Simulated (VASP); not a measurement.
Crystal: EuAgSeF.

```xyz
8
Lattice="4.1543 0.0000 0.0000 0.0000 4.1543 0.0000 0.0000 0.0000 9.2183" Properties=species:S:1:pos:R:3 pbc="T T T"
Eu    0.0000    2.0771    6.0142
Eu    2.0771    0.0000    3.2041
Ag    2.0771    2.0771    0.0000
Ag    0.0000    0.0000    0.0000
Se    2.0771    0.0000    7.4041
Se    0.0000    2.0771    1.8142
F     2.0771    2.0771    4.6091
F     0.0000    0.0000    4.6091
```

```yaml
Program: VASP 6.6.1
Task: single point
Functional: PBE
Potentials_or_basis: VASP PAW PBE potentials, release 64 (Eu, Ag, Se, F)
Cutoff: 520 eV
k_mesh: 7 × 7 × 3
Occupations: fermi-dirac, width 0.05 eV
Spin: collinear spin, ferromagnetic start
Starting_moments: "[7.0, 7.0, 0.0, 0.0, 0.0, 0.0, 0.0, 0.0] μB"
```

On this cell: pressure 1.3 GPa; largest force 0.491 eV/Å; net moment 13.91 μB per cell; site moments Eu +6.61; Ag +0.01; Se -0.01; F -0.01 μB; band gap on the k mesh none (metal or under the smearing width).

The same run follows on a disturbed copy (atoms moved at random, drawn with an rms of 0.05 Å):

```
Eu Ag Se F
1.0
     4.15427    0.00000    0.00000
     0.00000    4.15427    0.00000
     0.00000    0.00000    9.21830
Eu Ag Se F
2 2 2 2
Direct
  0.00222 0.50032 0.64896
  0.50155 0.99122 0.34925
  0.49519 0.51509 0.00026
  0.99387 0.98675 0.99702
  0.49976 0.00373 0.80278
  0.98512 0.50700 0.19366
  0.48268 0.50355 0.49383
  0.99419 0.00210 0.49707
```

Question: What does the disturbed cell give?

Answer: The energy (extrapolated to zero smearing) moves by +9.8 meV/atom; pressure 1.9 GPa; largest force 0.669 eV/Å; net moment 13.91 μB per cell; site moments Eu +6.62, +6.61; Ag +0.01; Se -0.01; F -0.01 μB; band gap on the k mesh none (metal or under the smearing width).

Forces in eV/Å, atoms in the order of the input:
```
Eu  -0.148  0.014  0.460
Eu  -0.155  0.214 -0.614
Ag  -0.087 -0.317 -0.021
Ag   0.074  0.348  0.010
Se  -0.071  0.104 -0.657
Se   0.143 -0.213  0.582
F    0.221 -0.139  0.160
F    0.024 -0.012  0.080
```

Stress tensor (GPa, compression positive):
```
 1.77  0.00  0.06
 0.00  1.60 -0.57
 0.06 -0.57  2.31
```

Caveats: spin-orbit coupling is left out, which moves the levels of the heavy elements; without U or exact exchange the f levels are misplaced, which can close gaps and shift moments and volumes.

Time and hardware: of two timed runs behind this (PBE single point; inputs of 8 atoms), the shorter took 6.7 min of wall time and the longer 1.8 h, on one MPI rank of AMD EPYC 7571 or AMD EPYC 9R45 (Zen 5). Launch command: `mpirun -np 1 vasp_std > vasp.out`. The hosts were shared with other jobs.
